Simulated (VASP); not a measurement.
Wanted: the native input for a VASP 6.6.1 run.

* Task: relaxation of cell and atoms
* Functional: PBEsol
* Potentials or basis: VASP PAW PBE potentials, release 64 (Zn, Se)
* Cutoff: 600 eV
* k mesh: 10 × 10 × 10
* Occupations: gaussian, width 0.01 eV
* Spin: no spin polarisation
* Target pressure: 20 GPa
* Dipole correction: no
* Further INCAR settings: ALGO = Normal; EDIFF = 1e-07; IBRION = 2; EDIFFG = -0.001; NSW = 80; ISIF = 3
* Target pressure: 20 GPa

The structure of ZnSe lies in POSCAR:

```
ZnSe
1.0
    0.0000000000      2.6381625460      2.6381625460
    2.6381625460      0.0000000000      2.6381625460
    2.6381625460      2.6381625460      0.0000000000
Zn Se
1 1
Direct
    0.0000000000      0.0000000000      0.0000000000
    0.7500000000      0.7500000000      0.7500000000
```

The input as run:

INCAR

```
ALGO = Normal
EDIFF = 1E-7
EDIFFG = -0.001
ENCUT = 600
GGA = PS
IBRION = 2
ISIF = 3
ISMEAR = 0
LASPH = T
LCHARG = F
LREAL = F
LWAVE = F
NELM = 80
NSW = 80
PREC = Accurate
PSTRESS = 200.0
SIGMA = 0.01
```

KPOINTS

```
k-points
0
Gamma
  10 10 10
```

Potentials or basis: VASP PAW PBE potentials, release 64 (Zn, Se).

Run with:

```sh
$ cat potpaw_PBE.64/Zn/POTCAR potpaw_PBE.64/Se/POTCAR > POTCAR
$ mpirun -np 1 vasp_std > vasp.out
```

Results of the run:

```
Relaxed volume                                         : 18.43 Å³/atom
Relaxed cell                                           : a = 3.735 Å, b = 3.735 Å, c = 3.735 Å, α = 60.00°, β = 60.00°, γ = 60.00°
Space group after relaxing (to 0.05 Å)                 : F-43m (No. 216)
Energy change on relaxing (the enthalpy is what falls) : -8.2 meV/atom
Ionic steps                                            : 3
Pressure after relaxing                                : 20.0 GPa
Band gap on the k mesh                                 : 2.08 eV, direct
```

Caveat: the cell is relaxed towards a set pressure, so the enthalpy falls and the energy may rise; the PAW data sets were made with another functional, which shifts forces and pressure a little.

It took 97 s on 1 thread of Intel(R) Xeon(R) Platinum 8259CL CPU @ 2.50GHz (Skylake/Cascade Lake), on a shared host, peak memory 0.19 GiB.
